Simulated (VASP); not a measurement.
# Ba3Sr (Fm-3m) in VASP: a series of runs

Aim: see how the results for Ba3Sr move with the level of theory and the settings. Levels: PBEsol, r2SCAN. Tasks: single point.

Everything below comes from runs of VASP 6.6.1. Logs are shortened: lines on timing, memory, paths and dates and some standing lists are left out, and cuts for length are marked.

### Step 1. The cell of the first run

The structure is cubic, space group Fm-3m (No. 225). The conventional cell has a = 9.743 Å, b = 9.743 Å, c = 9.743 Å, α = 90.00°, β = 90.00°, γ = 90.00°. Ba (site symmetry -43m) has 10 Ba at 4.22 to 4.87 Å and 4 Sr at 4.22 Å within 5.5 Å. Within 5.5 Å of Ba (site symmetry m-3m) lie 8 Ba at 4.22 Å and 6 Sr at 4.87 Å. Sr (site symmetry m-3m) has 14 Ba at 4.22 to 4.87 Å within 5.5 Å.

### Step 2. Single point, PBEsol (strained)

INCAR

```
SYSTEM = Ba3Sr
ALGO     = Fast           ! electronic algorithm
EDIFF    = 1E-7           ! SCF threshold, eV
ENCUT    = 520            ! plane-wave cutoff, eV
GGA      = PS             ! functional
ISIF     = 2              ! what is computed and relaxed
ISMEAR   = 0              ! smearing method
LASPH    = .True.         ! aspherical terms in the spheres
LCHARG   = .True.         ! write CHGCAR
LELF     = .True.         ! ELF
LREAL    = .False.        ! projectors in reciprocal space
LVHAR    = .True.       
LWAVE    = .False.        ! write WAVECAR
NBANDS   = 28             ! bands
NELM     = 80             ! most SCF steps
PREC     = Accurate       ! precision mode
SIGMA    = 0.1            ! smearing width, eV
```

KPOINTS

```
k-points
0
Gamma
  8 8 8
  0 0 0
```

POSCAR

```
Ba3Sr
1.0
    0.0000000000      4.8716600773      4.8716600773
    4.8716600773      0.0000000000      4.8716600773
    4.8716600773      4.8716600773      0.0000000000
Ba Sr
3 1
Direct
    0.2500000000      0.2500000000      0.2500000000
    0.7500000000      0.7500000000      0.7500000000
    0.5000000000      0.5000000000      0.5000000000
    0.0000000000      0.0000000000      0.0000000000
```

Potentials or basis: VASP PAW PBE potentials, release 64 (Ba_sv, Sr_sv).

On the command line:

```
cat potpaw_PBE.64/Ba_sv/POTCAR potpaw_PBE.64/Sr_sv/POTCAR > POTCAR
mpirun -np 1 vasp_std > vasp.out
```

OUTCAR:

```text
SYSTEM = Ba3Sr
   EDIFF = 1E-7
   ENCUT = 520
   GGA = PS
   ISIF = 2
   ISMEAR = 0
   LASPH = .True.
   LREAL = .False.
   NELM = 80
   PREC = Accurate

 ion  position               nearest neighbor table
   1  0.250  0.250  0.250-   4 4.22   4 4.22   4 4.22   3 4.22   4 4.22   3 4.22   3 4.22   3 4.22

   2  0.750  0.750  0.750-   3 4.22   3 4.22   3 4.22   3 4.22   4 4.22   4 4.22   4 4.22   4 4.22

   3  0.500  0.500  0.500-   1 4.22   1 4.22   1 4.22   1 4.22   2 4.22   2 4.22   2 4.22   2 4.22
                             4 4.87   4 4.87   4 4.87   4 4.87   4 4.87   4 4.87
   4  0.000  0.000  0.000-   2 4.22   2 4.22   2 4.22   1 4.22   2 4.22   1 4.22   1 4.22   1 4.22
                             3 4.87   3 4.87   3 4.87   3 4.87   3 4.87   3 4.87

  LATTYP: Found a face centered cubic cell.
 ALAT       =     9.7433201546

  Lattice vectors:

 A1 = (   0.0000000000,   4.8716600773,   4.8716600773)
 A2 = (   4.8716600773,   0.0000000000,   4.8716600773)
 A3 = (   4.8716600773,   4.8716600773,   0.0000000000)

Analysis of symmetry for initial positions (statically):
=====================================================================
 Subroutine PRICEL returns:
 Original cell was already a primitive cell.

 Routine SETGRP: Setting up the symmetry group for a
 face centered cubic supercell.

 Subroutine GETGRP returns: Found 48 space group operations
 (whereof 48 operations were pure point group operations)
 out of a pool of 48 trial point group operations.

The static configuration has the point symmetry O_h .

Analysis of symmetry for dynamics (positions and initial velocities):
=====================================================================
 Subroutine PRICEL returns:
 Original cell was already a primitive cell.

 Routine SETGRP: Setting up the symmetry group for a
 face centered cubic supercell.

 Subroutine GETGRP returns: Found 48 space group operations
 (whereof 48 operations were pure point group operations)
 out of a pool of 48 trial point group operations.

The dynamic configuration has the point symmetry O_h .

 Subroutine INISYM returns: Found 48 space group operations
 (whereof 48 operations are pure point group operations),
 and found     1 'primitive' translations

----------------------------------------------------------------------------------------

                                     Primitive cell

  volume of cell :     231.2389

  direct lattice vectors                    reciprocal lattice vectors
     0.000000000  4.871660077  4.871660077    -0.102634419  0.102634419  0.102634419
     4.871660077  0.000000000  4.871660077     0.102634419 -0.102634419  0.102634419
     4.871660077  4.871660077  0.000000000     0.102634419  0.102634419 -0.102634419

  length of vectors
     6.889567753  6.889567753  6.889567753     0.177768028  0.177768028  0.177768028

  position of ions in fractional coordinates (direct lattice)
     0.250000000  0.250000000  0.250000000
     0.750000000  0.750000000  0.750000000
     0.500000000  0.500000000  0.500000000
     0.000000000  0.000000000  0.000000000

  ion indices of the primitive-cell ions
   primitive index   ion index
                 1           1
                 2           2
                 3           3
                 4           4

----------------------------------------------------------------------------------------

 KPOINTS: k-points

Automatic generation of k-mesh.
 Grid dimensions read from file:
 generate k-points for:    8    8    8

 Generating k-lattice:

  Cartesian coordinates                     Fractional coordinates (reciprocal lattice)
    -0.012829302  0.012829302  0.012829302     0.125000000  0.000000000  0.000000000
     0.012829302 -0.012829302  0.012829302     0.000000000  0.125000000  0.000000000
     0.012829302  0.012829302 -0.012829302     0.000000000  0.000000000  0.125000000

  Length of vectors
     0.022221003  0.022221003  0.022221003

  Shift w.r.t. Gamma in fractional coordinates (k-lattice)
     0.000000000  0.000000000  0.000000000

 Subroutine IBZKPT returns following result:
 ===========================================

 Found     29 irreducible k-points:

 Following reciprocal coordinates:
            Coordinates               Weight
  0.000000  0.000000  0.000000      1.000000
  0.125000  0.000000  0.000000      8.000000
  0.250000  0.000000  0.000000      8.000000
  0.375000  0.000000  0.000000      8.000000
  0.500000  0.000000  0.000000      4.000000
  0.125000  0.125000  0.000000      6.000000
[... 16 lines left out ...]
  0.500000  0.250000  0.125000     48.000000
 -0.375000  0.250000  0.125000     24.000000
 [... further k-points ...]
   k-points           NKPTS =     29   k-points in BZ     NKDIM =     29   number of bands    NBANDS=     28
   number of dos      NEDOS =    301   number of ions     NIONS =      4
   total plane-waves  NPLWV = 157464
   dimension x,y,z NGX =    54 NGY =   54 NGZ =   54
   dimension x,y,z NGXF=   108 NGYF=  108 NGZF=  108
   ions per type =               3   1
   NGX,Y,Z   is equivalent  to a cutoff of  13.03, 13.03, 13.03 a.u.
   NGXF,Y,Z  is equivalent  to a cutoff of  26.06, 26.06, 26.06 a.u.
 SYSTEM =  Ba3Sr
   PREC   = accura    normal or accurate (medium, high low for compatibility)
   ISTART =      0    job   : 0-new  1-cont  2-samecut
   ICHARG =      2    charge: 1-file 2-atom 10-const
   ISPIN  =      1    spin polarized calculation?
   LNONCOLLINEAR =      F non collinear calculations
   LSORBIT =      F    spin-orbit coupling
   LASPH  =      T    aspherical Exc in radial PAW
   ENCUT  =  520.0 eV  38.22 Ry    6.18 a.u.  12.81 12.81 12.81*2*pi/ulx,y,z
   NELM   =     80;   NELMIN=  2; NELMDL= -5     # of ELM steps
   EDIFF  = 0.1E-06   stopping-criterion for ELM
   LREAL  =      F    real-space projection
   EDIFFG = 0.1E-05   stopping-criterion for IOM
   NSW    =      0    number of steps for IOM
   IBRION =     -1    ionic relax: 0-MD 1-quasi-New 2-CG
   NFREE  =      0    steps in history (QN), initial steepest desc. (CG)
   ISIF   =      2    stress and relaxation
   ISYM   =      2    0-nonsym 1-usesym 2-fastsym
   POTIM  = 0.5000    time-step for ionic-motion
   TEBEG  =    0.0;   TEEND  =   0.0 temperature during run
   PSTRESS=    0.0 pullay stress
   NELECT =      40.0000    total number of electrons
   NUPDOWN=      -1.0000    fix difference up-down
   EMIN   =  10.00;   EMAX   =-10.00  energy-range for DOS
   EFERMI =   0.00;   METHOD = LEGACY
   ISMEAR =     0;   SIGMA  =   0.10  broadening in eV -4-tet -1-fermi 0-gaus
   EFERMI_NEDOS =   21; number of points for ismear=-14 and -15
   IALGO  =     68    algorithm
   IMIX   =      4    mixing-type and parameters
     AMIX     =   0.40;   BMIX     =  1.00
     AMIX_MAG =   1.60;   BMIX_MAG =  1.00
  volume/ion in A,a.u.               =      57.81       390.12
  Fermi-wavevector in a.u.,A,eV,Ry     =   0.912167  1.723746 11.320717  0.832049
  Thomas-Fermi vector in A             =   2.036532
   LORBIT       =      0    0 simple, 1 ext, 2 COOP (PROOUT), +10 PAW based schemes
   GGA     = PS    functional components
   LHFCALC =     F    Hartree Fock is set to
   AEXX    =    0.0000 exact exchange contribution
   IVDW    =     0    specifies the selected vdW correction
   LEPSILON=     F    determine dielectric tensor
   LRPA    =     F    only Hartree local field effects (RPA)
 non-spin polarized calculation
 RMM-DIIS sequential band-by-band and
 Gauss-broadening in eV      SIGMA  =   0.10
  energy-cutoff  :      520.00
  volume of cell :      231.24
 maximum number of plane-waves:      6249
 NGX is ok and might be reduce to    54
   NGX = 25   NGY = 25   NGZ = 25

 number of electron      39.9999998 magnetization

 Free energy of the ion-electron system (eV)
  ---------------------------------------------------
  ext. energy  EPLUGINS =         0.00000000
  ---------------------------------------------------
  free energy    TOTEN  =        -8.28136332 eV

  energy without entropy =       -8.25700186  energy(sigma->0) =       -8.26918259

 E-fermi :   1.6867     XC(G=0):  -7.6641

 val. band max:        1.6817034445   @ k =   0.3750   0.1250   0.0000
 cond. band min:       1.6900076418   @ k =  -0.2500   0.1250   0.0000
 fundamental gap:      0.0083041973
 Fermi energy:         1.6867102975

 k-point     1 :       0.0000    0.0000    0.0000
  band No.  band energies     occupation
      1     -34.7267      2.00000
      2     -27.0560      2.00000
      3     -26.9897      2.00000
      4     -26.9745      2.00000
      5     -16.7307      2.00000
      6     -16.7307      2.00000
[... 20 lines left out ...]
     27       3.7358      0.00000
     28       3.7363      0.00000

 k-point     2 :       0.1250    0.0000    0.0000
  band No.  band energies     occupation
      1     -34.7267      2.00000
      2     -27.0538      2.00000
      3     -26.9902      2.00000
      4     -26.9763      2.00000
      5     -16.7308      2.00000
      6     -16.7308      2.00000
[... 20 lines left out ...]
     27       3.6483      0.00000
     28       3.8613      0.00000

 k-point     3 :       0.2500    0.0000    0.0000
  band No.  band energies     occupation
      1     -34.7267      2.00000
      2     -27.0479      2.00000
      3     -26.9917      2.00000
      4     -26.9808      2.00000
      5     -16.7309      2.00000
      6     -16.7309      2.00000
[... 20 lines left out ...]
     27       3.3812      0.00000
     28       4.0041      0.00000

 k-point     4 :       0.3750    0.0000    0.0000
  band No.  band energies     occupation
      1     -34.7267      2.00000
      2     -27.0408      2.00000
      3     -26.9943      2.00000
      4     -26.9854      2.00000
      5     -16.7310      2.00000
      6     -16.7310      2.00000
[... 578 lines left out ...]
     27       3.3192      0.00000
     28       4.1195      0.00000

 k-point    23 :       0.5000    0.2500    0.1250
  band No.  band energies     occupation
      1     -34.7267      2.00000
      2     -27.0364      2.00000
      3     -26.9945      2.00000
      4     -26.9897      2.00000
      5     -16.7313      2.00000
      6     -16.7311      2.00000
[... 20 lines left out ...]
     27       3.0592      0.00000
     28       3.3673      0.00000

 k-point    24 :      -0.3750    0.2500    0.1250
  band No.  band energies     occupation
      1     -34.7267      2.00000
      2     -27.0331      2.00000
      3     -26.9963      2.00000
      4     -26.9912      2.00000
      5     -16.7313      2.00000
      6     -16.7309      2.00000
[... 20 lines left out ...]
     27       2.8546      0.00000
     28       2.9031      0.00000

 [... further k-points ...]

------------------------ aborting loop because EDIFF is reached ----------------------------------------

  FORCE on cell =-STRESS in cart. coord.  units (eV):
  Direction    XX          YY          ZZ          XY          YZ          ZX
  --------------------------------------------------------------------------------------
  -------------------------------------------------------------------------------------
  Total       -0.2667866     -0.2667866     -0.2667866      0.0000000      0.0000000      0.0000000
  in kB       -1.8484751     -1.8484751     -1.8484751      0.0000000      0.0000000      0.0000000
  external PRESSURE =      -1.8484751 kB  Pullay stress =       0.0000000 kB

 VOLUME and BASIS-vectors are now :
 -----------------------------------------------------------------------------
  energy-cutoff  :      520.00
  volume of cell :      231.24
      direct lattice vectors                 reciprocal lattice vectors
     0.000000000  4.871660077  4.871660077    -0.102634419  0.102634419  0.102634419
     4.871660077  0.000000000  4.871660077     0.102634419 -0.102634419  0.102634419
     4.871660077  4.871660077  0.000000000     0.102634419  0.102634419 -0.102634419

 POSITION                                       TOTAL-FORCE (eV/Angst)
 -----------------------------------------------------------------------------------
      2.43583      2.43583      2.43583        -0.000000     -0.000000      0.000000
      7.30749      7.30749      7.30749         0.000000      0.000000     -0.000000
      4.87166      4.87166      4.87166        -0.000000     -0.000000     -0.000000
      0.00000      0.00000      0.00000        -0.000000     -0.000000     -0.000000
 -----------------------------------------------------------------------------------
    total drift:                                0.000000      0.000000     -0.000000

  FREE ENERGIE OF THE ION-ELECTRON SYSTEM (eV)
  ---------------------------------------------------
  free  energy   TOTEN  =        -8.2813633214 eV

  energy  without entropy=       -8.2570018555  energy(sigma->0) =       -8.26918259
```

Run time: 11 min. Hardware: 1 thread of AMD EPYC 9R45 (Zen 5), shared host; peak memory 0.47 GiB.

What came out:

```yaml
Free_energy: -8.2814 eV
Pressure: -0.2 GPa
Band_gap_on_the_k_mesh: zero (bands 20 and 21 overlap by 0.45 eV)
```

Levels at points of the mesh, in eV from the Fermi level:
```
           k point  band 16  band 17  band 18  band 19  band 20  band 21  band 22  band 23  band 24  band 25
(0.00, 0.00, 0.00)   -13.71    -3.01    -0.51    -0.51     0.29     0.29     0.29     0.77     0.77     0.77
(0.50, 0.00, 0.00)   -13.71    -1.55    -1.40     0.07     0.07     0.51     0.51     0.53     0.64     0.81
(0.50, 0.50, 0.00)   -13.70    -1.33    -1.07    -0.82    -0.77     0.78     0.79     0.79     0.96     1.10
```

Caveat: the cell differs from its parent crystal (strained); the PAW data sets were made with another functional, which shifts forces and pressure a little; spin-orbit coupling is left out, which moves the levels of the heavy elements.

### Step 3. Single point, PBEsol (strained)

INCAR

```
SYSTEM = Ba3Sr
PREC = Accurate
ENCUT = 520
EDIFF = 1E-6
ISMEAR = 0
SIGMA = 0.1
LREAL = .FALSE.
LASPH = .TRUE.
NELM = 60
ALGO = Fast
ISIF = 2
LWAVE = .FALSE.
LCHARG = .FALSE.
GGA = PS
NBANDS = 28
```

KPOINTS

```
regular mesh
0
G
  8 8 8
  0 0 0
```

POSCAR

```
Ba3Sr
1.0
    0.0000000000      5.1153834401      5.1153834401
    5.1153834401      0.0000000000      5.1153834401
    5.1153834401      5.1153834401      0.0000000000
Ba Sr
3 1
Direct
    0.2500000000      0.2500000000      0.2500000000
    0.7500000000      0.7500000000      0.7500000000
    0.5000000000      0.5000000000      0.5000000000
    0.0000000000      0.0000000000      0.0000000000
```

Potentials or basis: VASP PAW PBE potentials, release 64 (Ba_sv, Sr_sv).

On the command line:

```
cat potpaw_PBE.64/Ba_sv/POTCAR potpaw_PBE.64/Sr_sv/POTCAR > POTCAR
mpirun -np 1 vasp_std > vasp.out
```

It took 7.6 min on 1 thread of AMD EPYC 9R45 (Zen 5), shared host; peak memory 0.49 GiB.

The run converged. Its results:

| Item | Value |
| --- | --- |
| Free energy | -8.1001 eV |
| Pressure | -1.3 GPa |
| Band gap on the k mesh | zero (bands 20 and 21 overlap by 0.25 eV) |

Levels at points of the mesh, in eV from the Fermi level:
```tsv
k point	band 16	band 17	band 18	band 19	band 20	band 21	band 22	band 23	band 24	band 25
(0.00, 0.00, 0.00)	-14.04	-2.91	-0.33	-0.33	0.21	0.21	0.21	0.61	0.61	0.61
(0.50, 0.00, 0.00)	-14.03	-1.63	-1.49	0.05	0.05	0.43	0.43	0.45	0.54	0.76
(0.50, 0.50, 0.00)	-14.03	-1.34	-1.17	-0.82	-0.75	0.75	0.75	0.78	0.78	0.79
```

Caveat: the cell differs from its parent crystal (strained); the PAW data sets were made with another functional, which shifts forces and pressure a little; spin-orbit coupling is left out, which moves the levels of the heavy elements.

### Step 4. Single point, PBEsol (strained)

INCAR

```
ALGO     = Fast           # electronic algorithm
EDIFF    = 1E-7           # SCF threshold, eV
ENCUT    = 520            # plane-wave cutoff, eV
GGA      = PS             # functional
ISIF     = 2              # what is computed and relaxed
ISMEAR   = 0              # smearing method
LASPH    = T              # aspherical terms in the spheres
LCHARG   = F              # write CHGCAR
LREAL    = F              # projectors in reciprocal space
LWAVE    = F              # write WAVECAR
NBANDS   = 28             # bands
NELM     = 80             # most SCF steps
PREC     = Accurate       # precision mode
SIGMA    = 0.1            # smearing width, eV
```

KPOINTS

```
k-points
0
Gamma
  8 8 8
```

POSCAR

```
Ba3Sr
1.0
    0.0000000000      5.2184971706      5.2184971706
    5.2184971706      0.0000000000      5.2184971706
    5.2184971706      5.2184971706      0.0000000000
Ba Sr
3 1
Direct
    0.2500000000      0.2500000000      0.2500000000
    0.7500000000      0.7500000000      0.7500000000
    0.5000000000      0.5000000000      0.5000000000
    0.0000000000      0.0000000000      0.0000000000
```

On the command line:

```
cat potpaw_PBE.64/Ba_sv/POTCAR potpaw_PBE.64/Sr_sv/POTCAR > POTCAR
mpirun -np 1 vasp_std > vasp.out
```

It took 15 min on 1 thread of AMD EPYC 9R45 (Zen 5), shared host; peak memory 0.53 GiB.

The run converged. Its results:

```
Free energy            : -7.9499 eV
Pressure               : -1.6 GPa
Band gap on the k mesh : zero (bands 20 and 21 overlap by 0.21 eV)
```

Levels at points of the mesh, in eV from the Fermi level:
| k point | band 17 | band 18 | band 19 | band 20 | band 21 | band 22 | band 23 | band 24 |
| --- | --- | --- | --- | --- | --- | --- | --- | --- |
| (0.00, 0.00, 0.00) | -2.86 | -0.27 | -0.27 | 0.18 | 0.18 | 0.18 | 0.55 | 0.55 |
| (0.50, 0.00, 0.00) | -1.65 | -1.51 | 0.04 | 0.04 | 0.40 | 0.40 | 0.42 | 0.49 |
| (0.50, 0.50, 0.00) | -1.35 | -1.19 | -0.82 | -0.73 | 0.64 | 0.64 | 0.76 | 0.76 |

Caveat: the cell differs from its parent crystal (strained); the PAW data sets were made with another functional, which shifts forces and pressure a little; spin-orbit coupling is left out, which moves the levels of the heavy elements.

[end of part 1 of 2]

The gap in the log of VASP goes by the Fermi energy; the results here count the filled bands.